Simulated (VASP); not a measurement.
# CaIr2 (Fd-3m) in VASP: a series of runs

The runs below take CaIr2 through single point, with r2SCAN.

Program: VASP 6.6.1. These are calculated values, not measurements. Logs are shortened: lines on timing, memory, paths and dates and some standing lists are left out, and cuts for length are marked.

### Step 1. The cell of the first run

The structure is cubic, space group Fd-3m (No. 227). The conventional cell has a = 7.675 Å, b = 7.675 Å, c = 7.675 Å, α = 90.00°, β = 90.00°, γ = 90.00°. Ca (site symmetry -43m) has 12 Ir at 3.18 Å and 4 Ca at 3.32 Å within 4.2 Å. Within 3.6 Å of Ir (site symmetry -3m) lie 6 Ir at 2.71 Å and 6 Ca at 3.18 Å.

### Step 2. Single point, r2SCAN (18.84 Å³/atom)

Contents of POSCAR:

```
CaIr2
1.0
    0.0000000000      3.8373673943      3.8373673943
    3.8373673943      0.0000000000      3.8373673943
    3.8373673943      3.8373673943      0.0000000000
Ca Ir
2 4
Direct
    0.2500000000      0.2500000000      0.2500000000
    0.0000000000      0.0000000000      0.0000000000
    0.6250000000      0.6250000000      0.6250000000
    0.1250000000      0.6250000000      0.6250000000
    0.6250000000      0.1250000000      0.6250000000
    0.6250000000      0.6250000000      0.1250000000
```

Contents of INCAR.step1:

```
ALGO = Normal
EDIFF = 1E-4
ENCUT = 520
GGA = PE
ISMEAR = 0
LASPH = True
LCHARG = False
LREAL = False
LWAVE = True
NBANDS = 37
NELM = 80
PREC = Accurate
SIGMA = 0.1
```

Contents of INCAR.step2:

```
ALGO = Normal
EDIFF = 1E-6
ENCUT = 520
ISIF = 2
ISMEAR = 0
ISTART = 1
LASPH = True
LCHARG = True
LELF = True
LMIXTAU = True
LREAL = False
LVHAR = True
LWAVE = False
METAGGA = R2SCAN
NBANDS = 37
NELM = 80
PREC = Accurate
SIGMA = 0.1
```

Contents of KPOINTS:

```
k-points
0
Gamma
  8 8 8
```

Potentials or basis: VASP PAW PBE potentials, release 64 (Ca_sv, Ir).

Run with:

```sh
$ cat potpaw_PBE.64/Ca_sv/POTCAR potpaw_PBE.64/Ir/POTCAR > POTCAR
$ cp INCAR.step1 INCAR
$ mpirun -np 1 vasp_std > vasp.out
$ cp INCAR.step2 INCAR
$ mpirun -np 1 vasp_std > vasp.out
```

OUTCAR:

```text
EDIFF = 1E-6
   ENCUT = 520
   ISIF = 2
   ISMEAR = 0
   ISTART = 1
   LASPH = True
   LREAL = False
   METAGGA = R2SCAN
   NELM = 80
   PREC = Accurate

 ion  position               nearest neighbor table
   1  0.250  0.250  0.250-   4 3.18   5 3.18   4 3.18   6 3.18   5 3.18   6 3.18   3 3.18   6 3.18
                             3 3.18   3 3.18   4 3.18   5 3.18
   2  0.000  0.000  0.000-   5 3.18   6 3.18   4 3.18   6 3.18   4 3.18   5 3.18   3 3.18   3 3.18
                             3 3.18   4 3.18   5 3.18   6 3.18
   3  0.625  0.625  0.625-   4 2.71   5 2.71   6 2.71   6 2.71   5 2.71   4 2.71   2 3.18   1 3.18
                             2 3.18   1 3.18   2 3.18   1 3.18
   4  0.125  0.625  0.625-   3 2.71   6 2.71   5 2.71   3 2.71   5 2.71   6 2.71   1 3.18   2 3.18
                             1 3.18   2 3.18   1 3.18   2 3.18
   5  0.625  0.125  0.625-   3 2.71   6 2.71   3 2.71   4 2.71   6 2.71   4 2.71   2 3.18   1 3.18
                             2 3.18   1 3.18   1 3.18   2 3.18
   6  0.625  0.625  0.125-   3 2.71   3 2.71   4 2.71   5 2.71   5 2.71   4 2.71   2 3.18   1 3.18
                             2 3.18   1 3.18   1 3.18   2 3.18

  LATTYP: Found a face centered cubic cell.
 ALAT       =     7.6747347886

  Lattice vectors:

 A1 = (   0.0000000000,   3.8373673943,   3.8373673943)
 A2 = (   3.8373673943,   0.0000000000,   3.8373673943)
 A3 = (   3.8373673943,   3.8373673943,   0.0000000000)

Analysis of symmetry for initial positions (statically):
=====================================================================
 Subroutine PRICEL returns:
 Original cell was already a primitive cell.

 Routine SETGRP: Setting up the symmetry group for a
 face centered cubic supercell.

 Subroutine GETGRP returns: Found 48 space group operations
 (whereof 24 operations were pure point group operations)
 out of a pool of 48 trial point group operations.

The static configuration has the point symmetry T_d .
 The point group associated with its full space group is O_h .

Analysis of symmetry for dynamics (positions and initial velocities):
=====================================================================
 Subroutine PRICEL returns:
 Original cell was already a primitive cell.

 Routine SETGRP: Setting up the symmetry group for a
 face centered cubic supercell.

 Subroutine GETGRP returns: Found 48 space group operations
 (whereof 24 operations were pure point group operations)
 out of a pool of 48 trial point group operations.

The dynamic configuration has the point symmetry T_d .
 The point group associated with its full space group is O_h .

 Subroutine INISYM returns: Found 48 space group operations
 (whereof 24 operations are pure point group operations),
 and found     1 'primitive' translations

----------------------------------------------------------------------------------------

                                     Primitive cell

  volume of cell :     113.0135

  direct lattice vectors                    reciprocal lattice vectors
     0.000000000  3.837367394  3.837367394    -0.130297662  0.130297662  0.130297662
     3.837367394  0.000000000  3.837367394     0.130297662 -0.130297662  0.130297662
     3.837367394  3.837367394  0.000000000     0.130297662  0.130297662 -0.130297662

  length of vectors
     5.426857013  5.426857013  5.426857013     0.225682171  0.225682171  0.225682171

  position of ions in fractional coordinates (direct lattice)
     0.250000000  0.250000000  0.250000000
     0.000000000  0.000000000  0.000000000
     0.625000000  0.625000000  0.625000000
     0.125000000  0.625000000  0.625000000
     0.625000000  0.125000000  0.625000000
     0.625000000  0.625000000  0.125000000

  ion indices of the primitive-cell ions
   primitive index   ion index
                 1           1
                 2           2
                 3           3
                 4           4
                 5           5
                 6           6

----------------------------------------------------------------------------------------

 KPOINTS: k-points

Automatic generation of k-mesh.
 Grid dimensions read from file:
 generate k-points for:    8    8    8

 Generating k-lattice:

  Cartesian coordinates                     Fractional coordinates (reciprocal lattice)
    -0.016287208  0.016287208  0.016287208     0.125000000  0.000000000  0.000000000
     0.016287208 -0.016287208  0.016287208     0.000000000  0.125000000  0.000000000
     0.016287208  0.016287208 -0.016287208     0.000000000  0.000000000  0.125000000

  Length of vectors
     0.028210271  0.028210271  0.028210271

  Shift w.r.t. Gamma in fractional coordinates (k-lattice)
     0.000000000  0.000000000  0.000000000

 Subroutine IBZKPT returns following result:
 ===========================================

 Found     29 irreducible k-points:

 Following reciprocal coordinates:
            Coordinates               Weight
  0.000000  0.000000  0.000000      1.000000
  0.125000  0.000000  0.000000      8.000000
  0.250000  0.000000  0.000000      8.000000
  0.375000  0.000000  0.000000      8.000000
  0.500000  0.000000  0.000000      4.000000
  0.125000  0.125000  0.000000      6.000000
[... 16 lines left out ...]
  0.500000  0.250000  0.125000     48.000000
 -0.375000  0.250000  0.125000     24.000000
 [... further k-points ...]
   k-points           NKPTS =     29   k-points in BZ     NKDIM =     29   number of bands    NBANDS=     37
   number of dos      NEDOS =    301   number of ions     NIONS =      6
   total plane-waves  NPLWV =  64000
   dimension x,y,z NGX =    40 NGY =   40 NGZ =   40
   dimension x,y,z NGXF=    80 NGYF=   80 NGZF=   80
   ions per type =               2   4
   NGX,Y,Z   is equivalent  to a cutoff of  12.25, 12.25, 12.25 a.u.
   NGXF,Y,Z  is equivalent  to a cutoff of  24.51, 24.51, 24.51 a.u.
 SYSTEM =  unknown system
   PREC   = accura    normal or accurate (medium, high low for compatibility)
   ISTART =      1    job   : 0-new  1-cont  2-samecut
   ICHARG =      0    charge: 1-file 2-atom 10-const
   ISPIN  =      1    spin polarized calculation?
   LNONCOLLINEAR =      F non collinear calculations
   LSORBIT =      F    spin-orbit coupling
   LASPH  =      T    aspherical Exc in radial PAW
   ENCUT  =  520.0 eV  38.22 Ry    6.18 a.u.  10.09 10.09 10.09*2*pi/ulx,y,z
   NELM   =     80;   NELMIN=  2; NELMDL=  0     # of ELM steps
   EDIFF  = 0.1E-05   stopping-criterion for ELM
   LREAL  =      F    real-space projection
   EDIFFG = 0.1E-04   stopping-criterion for IOM
   NSW    =      0    number of steps for IOM
   IBRION =     -1    ionic relax: 0-MD 1-quasi-New 2-CG
   NFREE  =      0    steps in history (QN), initial steepest desc. (CG)
   ISIF   =      2    stress and relaxation
   ISYM   =      2    0-nonsym 1-usesym 2-fastsym
   POTIM  = 0.5000    time-step for ionic-motion
   TEBEG  =    0.0;   TEEND  =   0.0 temperature during run
   PSTRESS=    0.0 pullay stress
   NELECT =      56.0000    total number of electrons
   NUPDOWN=      -1.0000    fix difference up-down
   EMIN   =  10.00;   EMAX   =-10.00  energy-range for DOS
   EFERMI =   0.00;   METHOD = LEGACY
   ISMEAR =     0;   SIGMA  =   0.10  broadening in eV -4-tet -1-fermi 0-gaus
   EFERMI_NEDOS =   21; number of points for ismear=-14 and -15
   IALGO  =     38    algorithm
   IMIX   =      4    mixing-type and parameters
     AMIX     =   0.40;   BMIX     =  1.00
     AMIX_MAG =   1.60;   BMIX_MAG =  1.00
  volume/ion in A,a.u.               =      18.84       127.11
  Fermi-wavevector in a.u.,A,eV,Ry     =   1.295470  2.448084 22.833886  1.678243
  Thomas-Fermi vector in A             =   2.426988
   LORBIT       =      0    0 simple, 1 ext, 2 COOP (PROOUT), +10 PAW based schemes
   METAGGA = R2SCAN    functional components
   LHFCALC =     F    Hartree Fock is set to
   AEXX    =    0.0000 exact exchange contribution
   IVDW    =     0    specifies the selected vdW correction
   LEPSILON=     F    determine dielectric tensor
   LRPA    =     F    only Hartree local field effects (RPA)
 non-spin polarized calculation
 Gauss-broadening in eV      SIGMA  =   0.10
  energy-cutoff  :      520.00
  volume of cell :      113.01
 maximum number of plane-waves:      3071
   NGX = 21   NGY = 21   NGZ = 21

 number of electron      56.0000007 magnetization

 Free energy of the ion-electron system (eV)
  ---------------------------------------------------
  ext. energy  EPLUGINS =         0.00000000
  ---------------------------------------------------
  free energy    TOTEN  =      -226.58546725 eV

  energy without entropy =     -226.55583757  energy(sigma->0) =     -226.57065241

 E-fermi :   5.8219     XC(G=0): -12.5280

 val. band max:        5.8059317639   @ k =   0.5000   0.0000   0.0000
 cond. band min:       5.8310150969   @ k =  -0.3750   0.2500   0.1250
 fundamental gap:      0.0250833330
 Fermi energy:         5.8218985872

 k-point     1 :       0.0000    0.0000    0.0000
  band No.  band energies     occupation
      1     -35.9021      2.00000
      2     -35.8301      2.00000
      3     -16.1590      2.00000
      4     -16.1590      2.00000
      5     -16.1589      2.00000
      6     -15.9697      2.00000
[... 29 lines left out ...]
     36      10.2677      0.00000
     37      10.2677      0.00000

 k-point     2 :       0.1250    0.0000    0.0000
  band No.  band energies     occupation
      1     -35.9000      2.00000
      2     -35.8321      2.00000
      3     -16.1616      2.00000
      4     -16.1615      2.00000
      5     -16.1575      2.00000
      6     -15.9732      2.00000
[... 29 lines left out ...]
     36      10.1709      0.00000
     37      10.1710      0.00000
[... 838 lines left out ...]
     36       9.8052      0.00000
     37      10.1401      0.00000

 k-point    24 :      -0.3750    0.2500    0.1250
  band No.  band energies     occupation
      1     -35.8782      2.00000
      2     -35.8533      2.00000
      3     -16.2064      2.00000
      4     -16.1851      2.00000
      5     -16.1191      2.00000
      6     -16.0129      2.00000
[... 29 lines left out ...]
     36       9.8437      0.00000
     37      10.6354      0.00000

 [... further k-points ...]

------------------------ aborting loop because EDIFF is reached ----------------------------------------

  FORCE on cell =-STRESS in cart. coord.  units (eV):
  Direction    XX          YY          ZZ          XY          YZ          ZX
  --------------------------------------------------------------------------------------
  -------------------------------------------------------------------------------------
  Total       -5.9540744     -5.9540744     -5.9540744      0.0000000      0.0000000     -0.0000000
  in kB      -84.4101552    -84.4101552    -84.4101552      0.0000000      0.0000000     -0.0000000
  external PRESSURE =     -84.4101552 kB  Pullay stress =       0.0000000 kB

 VOLUME and BASIS-vectors are now :
 -----------------------------------------------------------------------------
  energy-cutoff  :      520.00
  volume of cell :      113.01
      direct lattice vectors                 reciprocal lattice vectors
     0.000000000  3.837367394  3.837367394    -0.130297662  0.130297662  0.130297662
     3.837367394  0.000000000  3.837367394     0.130297662 -0.130297662  0.130297662
     3.837367394  3.837367394  0.000000000     0.130297662  0.130297662 -0.130297662

 POSITION                                       TOTAL-FORCE (eV/Angst)
 -----------------------------------------------------------------------------------
      1.91868      1.91868      1.91868        -0.000000     -0.000000     -0.000000
      0.00000      0.00000      0.00000         0.000000     -0.000000      0.000000
      4.79671      4.79671      4.79671         0.000000      0.000000      0.000000
      4.79671      2.87803      2.87803         0.000000      0.000000     -0.000000
      2.87803      4.79671      2.87803         0.000000      0.000000      0.000000
      2.87803      2.87803      4.79671         0.000000      0.000000     -0.000000
 -----------------------------------------------------------------------------------
    total drift:                                0.000000      0.000000      0.000000

  FREE ENERGIE OF THE ION-ELECTRON SYSTEM (eV)
  ---------------------------------------------------
  free  energy   TOTEN  =      -226.5854672481 eV

  energy  without entropy=     -226.5558375719  energy(sigma->0) =     -226.57065241
```

It took 9.6 min on 1 thread of Intel Xeon Platinum 8375C at 2.90GHz (Ice Lake), shared host; peak memory 0.31 GiB.

What came out:

| Property | Result |
| --- | --- |
| Free energy | -226.5855 eV |
| Pressure | -8.4 GPa |
| Band gap on the k mesh | zero (bands 28 and 29 overlap by 1.29 eV) |

Levels at points of the mesh, in eV from the Fermi level:
| k point | band 24 | band 25 | band 26 | band 27 | band 28 | band 29 | band 30 | band 31 | band 32 | band 33 |
| --- | --- | --- | --- | --- | --- | --- | --- | --- | --- | --- |
| (0.00, 0.00, 0.00) | -0.30 | -0.17 | -0.17 | 1.10 | 1.10 | 1.10 | 1.32 | 1.35 | 1.35 | 2.39 |
| (0.50, 0.00, 0.00) | -2.08 | -0.45 | -0.45 | -0.40 | -0.02 | -0.02 | 1.87 | 2.39 | 2.54 | 2.54 |
| (0.50, 0.50, 0.00) | -2.13 | -1.78 | -1.78 | -0.34 | -0.34 | -0.16 | -0.16 | 1.85 | 1.85 | 3.86 |

Caveat: the cell stands under tension; the PAW data sets were made with another functional, which shifts forces and pressure a little; spin-orbit coupling is left out, which moves the levels of the heavy elements.

### Step 3. Single point, r2SCAN (15.64 Å³/atom)

This run uses another cell than the first one, of 15.64 Å³/atom.

Changes to POSCAR since step 2:

```diff
@@ -2,5 +2,5 @@
 1.0
-    0.0000000000      3.8373673943      3.8373673943
-    3.8373673943      0.0000000000      3.8373673943
-    3.8373673943      3.8373673943      0.0000000000
+    0.0000000000      3.6065529827      3.6065529827
+    3.6065529827      0.0000000000      3.6065529827
+    3.6065529827      3.6065529827      0.0000000000
 Ca Ir
```

Contents of INCAR.step1:

```
PREC = Accurate
ENCUT = 520
ISMEAR = 0
SIGMA = 0.1
LREAL = False
LASPH = True
NELM = 60
NBANDS = 37
GGA = PE
ALGO = Normal
EDIFF = 1E-4
LWAVE = True
LCHARG = False
```

Contents of INCAR.step2:

```
PREC = Accurate
ENCUT = 520
EDIFF = 1E-7
ISMEAR = 0
SIGMA = 0.1
LREAL = False
LASPH = True
NELM = 60
ALGO = Normal
ISIF = 2
LWAVE = False
LCHARG = False
METAGGA = R2SCAN
LMIXTAU = True
NBANDS = 37
ISTART = 1
```

Contents of KPOINTS:

```
Automatic mesh
0
Gamma
  8 8 8
```

Potentials or basis: VASP PAW PBE potentials, release 64 (Ca_sv, Ir).

Run with:

```sh
$ cat potpaw_PBE.64/Ca_sv/POTCAR potpaw_PBE.64/Ir/POTCAR > POTCAR
$ cp INCAR.step1 INCAR
$ mpirun -np 1 vasp_std > vasp.out
$ cp INCAR.step2 INCAR
$ mpirun -np 1 vasp_std > vasp.out
```

It took 4 min on 1 thread of Intel Xeon 6975P-C (Granite Rapids), shared host; peak memory 0.31 GiB.

The run converged. Its results:

```yaml
Free_energy: -225.5129 eV
Pressure: 33.3 GPa
Band_gap_on_the_k_mesh: zero (bands 28 and 29 overlap by 1.25 eV)
```

Levels at points of the mesh, in eV from the Fermi level:
```tsv
k point	band 25	band 26	band 27	band 28	band 29	band 30	band 31	band 32
(0.00, 0.00, 0.00)	-0.26	-0.26	1.00	1.00	1.09	1.09	1.09	1.74
(0.50, 0.00, 0.00)	-0.61	-0.61	-0.55	-0.01	-0.01	2.19	2.70	2.70
(0.50, 0.50, 0.00)	-2.37	-2.37	-0.47	-0.47	-0.24	-0.24	2.06	2.06
```

Caveat: the cell stands under pressure; the PAW data sets were made with another functional, which shifts forces and pressure a little; spin-orbit coupling is left out, which moves the levels of the heavy elements.

### Step 4. Single point, r2SCAN (16.17 Å³/atom)

This run uses another cell than the first one, of 16.17 Å³/atom.

Changes to POSCAR since step 3:

```diff
@@ -2,5 +2,5 @@
 1.0
-    0.0000000000      3.6065529827      3.6065529827
-    3.6065529827      0.0000000000      3.6065529827
-    3.6065529827      3.6065529827      0.0000000000
+    0.0000000000      3.6470794420      3.6470794420
+    3.6470794420      0.0000000000      3.6470794420
+    3.6470794420      3.6470794420      0.0000000000
 Ca Ir
```

Contents of INCAR.step1:

```
SYSTEM = CaIr2
PREC = Accurate ; ENCUT = 520
ISMEAR = 0 ; SIGMA = 0.1
LREAL = .FALSE. ; LASPH = .TRUE.
NELM = 100 ; NBANDS = 37
GGA = PE ; ALGO = Normal
EDIFF = 1E-4 ; LWAVE = .TRUE.
LCHARG = .FALSE.
```

Contents of INCAR.step2:

```
SYSTEM = CaIr2
PREC = Accurate ; ENCUT = 520
EDIFF = 1E-6 ; ISMEAR = 0
SIGMA = 0.1 ; LREAL = .FALSE.
LASPH = .TRUE. ; NELM = 100
ALGO = Normal ; ISIF = 2
LWAVE = .FALSE. ; LCHARG = .FALSE.
METAGGA = R2SCAN ; LMIXTAU = .TRUE.
NBANDS = 37 ; ISTART = 1
```

Contents of KPOINTS:

```
regular mesh
0
G
  8 8 8
  0 0 0
```

Run with:

```sh
$ cat potpaw_PBE.64/Ca_sv/POTCAR potpaw_PBE.64/Ir/POTCAR > POTCAR
$ cp INCAR.step1 INCAR
$ mpirun -np 1 vasp_std > vasp.out
$ cp INCAR.step2 INCAR
$ mpirun -np 1 vasp_std > vasp.out
```

Wall time 3.1 min (1 thread of Intel Xeon 6975P-C (Granite Rapids), shared host); peak memory 0.3 GiB.

The run converged. Its results:

| Item | Value |
| --- | --- |
| Free energy | -226.0734 eV |
| Pressure | 23.1 GPa |
| Band gap on the k mesh | zero (bands 28 and 29 overlap by 1.31 eV) |

Levels at points of the mesh, in eV from the Fermi level:
```tsv
k point	band 25	band 26	band 27	band 28	band 29	band 30	band 31	band 32
(0.00, 0.00, 0.00)	-0.24	-0.24	1.07	1.07	1.09	1.09	1.09	1.63
(0.50, 0.00, 0.00)	-0.58	-0.58	-0.52	-0.01	-0.01	2.12	2.67	2.67
(0.50, 0.50, 0.00)	-2.26	-2.26	-0.44	-0.44	-0.22	-0.22	2.02	2.02
```

Caveat: the cell stands under pressure; the PAW data sets were made with another functional, which shifts forces and pressure a little; spin-orbit coupling is left out, which moves the levels of the heavy elements.

### Step 5. Summary

```tsv
cell	gap on the mesh (eV)	pressure (GPa)
a = 5.427 Å, angles 60.0°, 6 atoms	none	-8.4
a = 5.100 Å, angles 60.0°, 6 atoms	none	33.3
a = 5.158 Å, angles 60.0°, 6 atoms	none	23.1
```

Alike in all rows: task single point; level r2SCAN; potentials or basis VASP PAW PBE potentials, release 64 (Ca_sv, Ir); no spin polarisation; k mesh 8 × 8 × 8; cutoff (eV) 520; smearing gaussian 0.1 eV.

Caveats: the PAW data sets were made with another functional, which shifts forces and pressure a little; spin-orbit coupling is left out, which moves the levels of the heavy elements; the cell stands under pressure (at least some runs); the cell stands under tension (at least some runs).

Absolute energies hang on the potentials; compare differences alone.
